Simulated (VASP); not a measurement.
# GdCu (Pm-3m) in VASP: single point with LDA+U

Aim: the single point of GdCu with LDA+U.

All numbers are computed with VASP 6.6.1; they aren't measurements. Logs are shortened: lines on timing, memory, paths and dates and some standing lists are left out, and cuts for length are marked.

### Step 1. The cell of the first run

Symmetry: Pm-3m, No. 221, cubic system. Conventional cell: a = 3.502 Å, b = 3.502 Å, c = 3.502 Å, α = 90.00°, β = 90.00°, γ = 90.00°. Within 4.0 Å of Gd (site symmetry m-3m) lie 8 Cu at 3.03 Å and 6 Gd at 3.50 Å. Cu (site symmetry m-3m) has 8 Gd at 3.03 Å and 6 Cu at 3.50 Å within 4.0 Å.

### Step 2. Single point, LDA+U, collinear spin, ferromagnetic start

Input file INCAR:

```
SYSTEM = GdCu
  PREC = Accurate
  ENCUT = 520
  EDIFF = 1E-7
  ISMEAR = -1
  SIGMA = 0.15
  LREAL = .FALSE.
  LASPH = .TRUE.
  NELM = 150
  ALGO = Normal
  ISIF = 2
  LWAVE = .FALSE.
  LCHARG = .TRUE.
  ISPIN = 2
  MAGMOM = 7.1 0
  LORBIT = 11
  LMAXMIX = 6
  LDAU = .TRUE.
  LDAUTYPE = 2
  LDAUL = 3 -1
  LDAUU = 4.8 0
  LDAUJ = 0 0
  LDAUPRINT = 1
  GGA = CA
  LELF = .TRUE.
  LVHAR = .TRUE.
  NBANDS = 26
```

Input file KPOINTS:

```
regular mesh
0
G
  12 12 12
  0 0 0
```

Input file POSCAR:

```
GdCu
1.0
    3.5020000000      0.0000000000      0.0000000000
    0.0000000000      3.5020000000      0.0000000000
    0.0000000000      0.0000000000      3.5020000000
Gd Cu
1 1
Direct
    0.5000000000      0.5000000000      0.5000000000
    0.0000000000      0.0000000000      0.0000000000
```

Potentials or basis: VASP PAW PBE potentials, release 64 (Gd, Cu).

Started as:

```console
$ cat potpaw_PBE.64/Gd/POTCAR potpaw_PBE.64/Cu/POTCAR > POTCAR
$ mpirun -np 1 vasp_std > vasp.out
```

OUTCAR:

```text
SYSTEM = GdCu
   PREC = Accurate
   ENCUT = 520
   EDIFF = 1E-7
   ISMEAR = -1
   LREAL = .FALSE.
   LASPH = .TRUE.
   NELM = 150
   ISIF = 2
   ISPIN = 2
   LORBIT = 11
   GGA = CA

 ion  position               nearest neighbor table
   1  0.500  0.500  0.500-   2 3.03   2 3.03   2 3.03   2 3.03   2 3.03   2 3.03   2 3.03   2 3.03

   2  0.000  0.000  0.000-   1 3.03   1 3.03   1 3.03   1 3.03   1 3.03   1 3.03   1 3.03   1 3.03

  LATTYP: Found a simple cubic cell.
 ALAT       =     3.5020000000

  Lattice vectors:

 A1 = (   3.5020000000,   0.0000000000,   0.0000000000)
 A2 = (   0.0000000000,   3.5020000000,   0.0000000000)
 A3 = (   0.0000000000,   0.0000000000,   3.5020000000)

Analysis of symmetry for initial positions (statically):
=====================================================================
 Subroutine PRICEL returns:
 Original cell was already a primitive cell.

 Routine SETGRP: Setting up the symmetry group for a
 simple cubic supercell.

 Subroutine GETGRP returns: Found 48 space group operations
 (whereof 48 operations were pure point group operations)
 out of a pool of 48 trial point group operations.

The static configuration has the point symmetry O_h .

Analysis of symmetry for dynamics (positions and initial velocities):
=====================================================================
 Subroutine PRICEL returns:
 Original cell was already a primitive cell.

 Routine SETGRP: Setting up the symmetry group for a
 simple cubic supercell.

 Subroutine GETGRP returns: Found 48 space group operations
 (whereof 48 operations were pure point group operations)
 out of a pool of 48 trial point group operations.

The dynamic configuration has the point symmetry O_h .

Analysis of structural, dynamic, and magnetic symmetry:
=====================================================================
 Subroutine PRICEL returns:
 Original cell was already a primitive cell.

 Routine SETGRP: Setting up the symmetry group for a
 simple cubic supercell.

 Subroutine GETGRP returns: Found 48 space group operations
 (whereof 48 operations were pure point group operations)
 out of a pool of 48 trial point group operations.

The overall configuration has the point symmetry O_h .

 Subroutine INISYM returns: Found 48 space group operations
 (whereof 48 operations are pure point group operations),
 and found     1 'primitive' translations

----------------------------------------------------------------------------------------

                                     Primitive cell

  volume of cell :      42.9485

  direct lattice vectors                    reciprocal lattice vectors
     3.502000000  0.000000000  0.000000000     0.285551114  0.000000000  0.000000000
     0.000000000  3.502000000  0.000000000     0.000000000  0.285551114  0.000000000
     0.000000000  0.000000000  3.502000000     0.000000000  0.000000000  0.285551114

  length of vectors
     3.502000000  3.502000000  3.502000000     0.285551114  0.285551114  0.285551114

  position of ions in fractional coordinates (direct lattice)
[... 108 lines left out ...]
   GGA     = CA    functional components
   LHFCALC =     F    Hartree Fock is set to
   AEXX    =    0.0000 exact exchange contribution
   IVDW    =     0    specifies the selected vdW correction
   LEPSILON=     F    determine dielectric tensor
   LRPA    =     F    only Hartree local field effects (RPA)
 spin polarized calculation
  energy-cutoff  :      520.00
  volume of cell :       42.95
 maximum number of plane-waves:      1189
 NGX is ok and might be reduce to    28
   NGX = 13   NGY = 13   NGZ = 13

atom =   1  type =  1  l = 3

 onsite density matrix

spin component  1

  0.9894  0.0000 -0.0006  0.0000 -0.0000  0.0000 -0.0000
  0.0000  0.9890 -0.0000  0.0000  0.0000  0.0000  0.0000
 -0.0006 -0.0000  0.9897  0.0000  0.0000  0.0000  0.0000
  0.0000  0.0000  0.0000  0.9890 -0.0000  0.0000 -0.0000
 -0.0000  0.0000  0.0000 -0.0000  0.9897 -0.0000  0.0006
  0.0000  0.0000  0.0000  0.0000 -0.0000  0.9902 -0.0000
 -0.0000  0.0000  0.0000 -0.0000  0.0006 -0.0000  0.9894

spin component  2

  0.0033 -0.0000 -0.0012 -0.0000  0.0000 -0.0000  0.0000
 -0.0000  0.0035  0.0000 -0.0000 -0.0000 -0.0000 -0.0000
 -0.0012  0.0000  0.0039  0.0000 -0.0000  0.0000 -0.0000
 -0.0000 -0.0000  0.0000  0.0024 -0.0000 -0.0000  0.0000
  0.0000 -0.0000 -0.0000 -0.0000  0.0039 -0.0000  0.0012
 -0.0000 -0.0000  0.0000 -0.0000 -0.0000  0.0048  0.0000
  0.0000 -0.0000 -0.0000  0.0000  0.0012  0.0000  0.0033

 occupancies and eigenvectors

  o =  0.0024  v =  0.0000  0.0000  0.0000  0.0000  0.0000  0.0000  0.0000 -0.0000 -0.0000 -0.0000 -1.0000  0.0000 -0.0000 -0.0000      0.0000  0.0000  0.0000  0.0000  0.0000  0.0000  0.0000  0.0000  0.0000  0.0000  0.0000  0.0000  0.0000  0.0000
  o =  0.0024  v =  0.0000  0.0000  0.0000  0.0000  0.0000  0.0000  0.0000 -0.0000 -0.0000 -0.0000  0.0000  0.6124  0.0000 -0.7906      0.0000  0.0000  0.0000  0.0000  0.0000  0.0000  0.0000  0.0000  0.0000  0.0000  0.0000  0.0000  0.0000  0.0000
  o =  0.0024  v =  0.0000  0.0000  0.0000  0.0000  0.0000  0.0000  0.0000  0.7906 -0.0000  0.6124 -0.0000  0.0000  0.0000 -0.0000      0.0000  0.0000  0.0000  0.0000  0.0000  0.0000  0.0000  0.0000  0.0000  0.0000  0.0000  0.0000  0.0000  0.0000
  o =  0.0035  v =  0.0000  0.0000  0.0000  0.0000  0.0000  0.0000  0.0000  0.0000  1.0000 -0.0000 -0.0000  0.0000  0.0000 -0.0000      0.0000  0.0000  0.0000  0.0000  0.0000  0.0000  0.0000  0.0000  0.0000  0.0000  0.0000  0.0000  0.0000  0.0000
  o =  0.0048  v =  0.0000  0.0000  0.0000  0.0000  0.0000  0.0000  0.0000 -0.0000  0.0000  0.0000  0.0000  0.7906  0.0000  0.6124      0.0000  0.0000  0.0000  0.0000  0.0000  0.0000  0.0000  0.0000  0.0000  0.0000  0.0000  0.0000  0.0000  0.0000
  o =  0.0048  v =  0.0000  0.0000  0.0000  0.0000  0.0000  0.0000  0.0000  0.0007  0.0000 -0.0009 -0.0000 -0.0000  1.0000 -0.0000      0.0000  0.0000  0.0000  0.0000  0.0000  0.0000  0.0000  0.0000  0.0000  0.0000  0.0000  0.0000  0.0000  0.0000
  o =  0.0048  v =  0.0000  0.0000  0.0000  0.0000  0.0000  0.0000  0.0000 -0.6124  0.0000  0.7906  0.0000 -0.0000  0.0012 -0.0000      0.0000  0.0000  0.0000  0.0000  0.0000  0.0000  0.0000  0.0000  0.0000  0.0000  0.0000  0.0000  0.0000  0.0000
  o =  0.9890  v =  0.7906  0.0000  0.6124 -0.0000 -0.0000 -0.0000  0.0000  0.0000  0.0000  0.0000  0.0000  0.0000  0.0000  0.0000      0.0000  0.0000  0.0000  0.0000  0.0000  0.0000  0.0000  0.0000  0.0000  0.0000  0.0000  0.0000  0.0000  0.0000
  o =  0.9890  v = -0.0000  0.0000 -0.0000  0.0074 -0.6124  0.0000  0.7905  0.0000  0.0000  0.0000  0.0000  0.0000  0.0000  0.0000      0.0000  0.0000  0.0000  0.0000  0.0000  0.0000  0.0000  0.0000  0.0000  0.0000  0.0000  0.0000  0.0000  0.0000
  o =  0.9890  v =  0.0000  0.0000  0.0000  1.0000  0.0046 -0.0000 -0.0059  0.0000  0.0000  0.0000  0.0000  0.0000  0.0000  0.0000      0.0000  0.0000  0.0000  0.0000  0.0000  0.0000  0.0000  0.0000  0.0000  0.0000  0.0000  0.0000  0.0000  0.0000
  o =  0.9890  v =  0.0000 -1.0000  0.0000  0.0000 -0.0000 -0.0000  0.0000  0.0000  0.0000  0.0000  0.0000  0.0000  0.0000  0.0000      0.0000  0.0000  0.0000  0.0000  0.0000  0.0000  0.0000  0.0000  0.0000  0.0000  0.0000  0.0000  0.0000  0.0000
  o =  0.9902  v = -0.6124 -0.0000  0.7906 -0.0000 -0.0000  0.0000 -0.0000  0.0000  0.0000  0.0000  0.0000  0.0000  0.0000  0.0000      0.0000  0.0000  0.0000  0.0000  0.0000  0.0000  0.0000  0.0000  0.0000  0.0000  0.0000  0.0000  0.0000  0.0000
  o =  0.9902  v = -0.0000  0.0000  0.0000 -0.0000  0.0008 -1.0000  0.0006  0.0000  0.0000  0.0000  0.0000  0.0000  0.0000  0.0000      0.0000  0.0000  0.0000  0.0000  0.0000  0.0000  0.0000  0.0000  0.0000  0.0000  0.0000  0.0000  0.0000  0.0000
  o =  0.9902  v =  0.0000  0.0000 -0.0000 -0.0000 -0.7906 -0.0010 -0.6124  0.0000  0.0000  0.0000  0.0000  0.0000  0.0000  0.0000      0.0000  0.0000  0.0000  0.0000  0.0000  0.0000  0.0000  0.0000  0.0000  0.0000  0.0000  0.0000  0.0000  0.0000

 number of electron      29.0000012 magnetization       7.3446428

 Free energy of the ion-electron system (eV)
  ---------------------------------------------------
  ext. energy  EPLUGINS =         0.00000000
  ---------------------------------------------------
  free energy    TOTEN  =       -16.41076243 eV

  energy without entropy =      -16.28781470  energy(sigma->0) =      -16.34928857

 E-fermi :   4.1605     XC(G=0): -11.2998

 val. band max:        4.1554840785   @ k =   0.2500   0.0000   0.0000
 cond. band min:       4.1678415111   @ k =   0.3333   0.2500   0.2500
 fundamental gap:      0.0123574326
 Fermi energy:         4.1605248746

 spin component 1

 k-point     1 :       0.0000    0.0000    0.0000
  band No.  band energies     occupation
      1     -40.9029      1.00000
      2     -18.1947      1.00000
      3     -18.1947      1.00000
      4     -18.1947      1.00000
      5      -3.1381      1.00000
      6      -3.1381      1.00000
[... 1385 lines left out ...]
     25      14.1468      0.00000
     26      14.6357      0.00000

 [... further k-points ...]
[... 5 lines left out ...]
  --------------------------------------------------------------------------------------
  -------------------------------------------------------------------------------------
  Total       -1.4387069     -1.4387069     -1.4387069     -0.0000000     -0.0000000     -0.0000000
  in kB      -53.6703555    -53.6703555    -53.6703555     -0.0000000     -0.0000000     -0.0000000
  external PRESSURE =     -53.6703555 kB  Pullay stress =       0.0000000 kB

 VOLUME and BASIS-vectors are now :
 -----------------------------------------------------------------------------
  energy-cutoff  :      520.00
  volume of cell :       42.95
      direct lattice vectors                 reciprocal lattice vectors
     3.502000000  0.000000000  0.000000000     0.285551114  0.000000000  0.000000000
     0.000000000  3.502000000  0.000000000     0.000000000  0.285551114  0.000000000
     0.000000000  0.000000000  3.502000000     0.000000000  0.000000000  0.285551114

 POSITION                                       TOTAL-FORCE (eV/Angst)
 -----------------------------------------------------------------------------------
      1.75100      1.75100      1.75100         0.000000      0.000000      0.000000
      0.00000      0.00000      0.00000         0.000000      0.000000      0.000000
 -----------------------------------------------------------------------------------
    total drift:                                0.000000      0.000000      0.000000

  FREE ENERGIE OF THE ION-ELECTRON SYSTEM (eV)
  ---------------------------------------------------
  free  energy   TOTEN  =       -16.4107624303 eV

  energy  without entropy=      -16.2878147018  energy(sigma->0) =      -16.34928857

 total charge

# of ion       s       p       d       f       tot
--------------------------------------------------
    1        2.062   5.559   0.585   6.946  15.152
    2        0.551   0.273   9.137   0.000   9.961
--------------------------------------------------
tot          2.613   5.832   9.722   6.946  25.113

 magnetization (x)

# of ion       s       p       d       f       tot
--------------------------------------------------
    1        0.006  -0.053   0.135   6.896   6.984
    2       -0.012   0.018   0.004   0.000   0.010
--------------------------------------------------
tot         -0.007  -0.035   0.139   6.896   6.994
```

Wall time 3.8 min (1 thread of Intel Xeon Platinum 8259CL at 2.50GHz (Skylake/Cascade Lake), shared host); peak memory 0.28 GiB.

What came out:

| Quantity | Value |
| --- | --- |
| Free energy | -16.4108 eV |
| Pressure | -5.4 GPa |
| Net moment | 7.34 μB per cell |
| Site moments | Gd +6.98; Cu +0.01 μB |
| Valence electrons inside the program's atomic spheres | Gd 15.15; Cu 9.96 |

Levels at points of the mesh, in eV from the Fermi level:
Spin up:
```csv
k point,band 16,band 17,band 18,band 19,band 20,band 21
"(0.00, 0.00, 0.00)",-2.90,-2.90,0.08,0.08,4.65,4.65
"(0.50, 0.00, 0.00)",-2.90,-2.79,-2.03,-0.11,1.45,1.45
"(0.50, 0.50, 0.00)",-2.62,-2.19,0.54,0.93,0.93,3.15
"(0.50, 0.50, 0.50)",-2.61,-1.93,-1.93,-1.93,1.45,6.26
```
Spin down:
```csv
k point,band 9,band 10,band 11,band 12,band 13,band 14
"(0.00, 0.00, 0.00)",-2.88,-2.88,0.72,0.72,2.22,2.22
"(0.50, 0.00, 0.00)",-2.82,-2.78,-1.91,0.69,2.14,2.14
"(0.50, 0.50, 0.00)",-2.60,-2.07,1.07,1.07,1.18,2.23
"(0.50, 0.50, 0.50)",-2.59,-1.49,-1.49,-1.49,0.64,2.28
```

Eigenvalues of the final occupation matrices:
| site | spin | trace | eigenvalues |
| --- | --- | --- | --- |
| site 1 f | 1 | 6.93 | 0.99 0.99 0.99 0.99 0.99 0.99 0.99 |
| site 1 f | 2 | 0.03 | 0.00 0.00 0.00 0.00 0.00 0.00 0.00 |

Caveat: the cell stands under tension; the PAW data sets were made with another functional, which shifts forces and pressure a little; spin-orbit coupling is left out, which moves the levels of the heavy elements. The state reached can hang on the start; a lower one may exist.
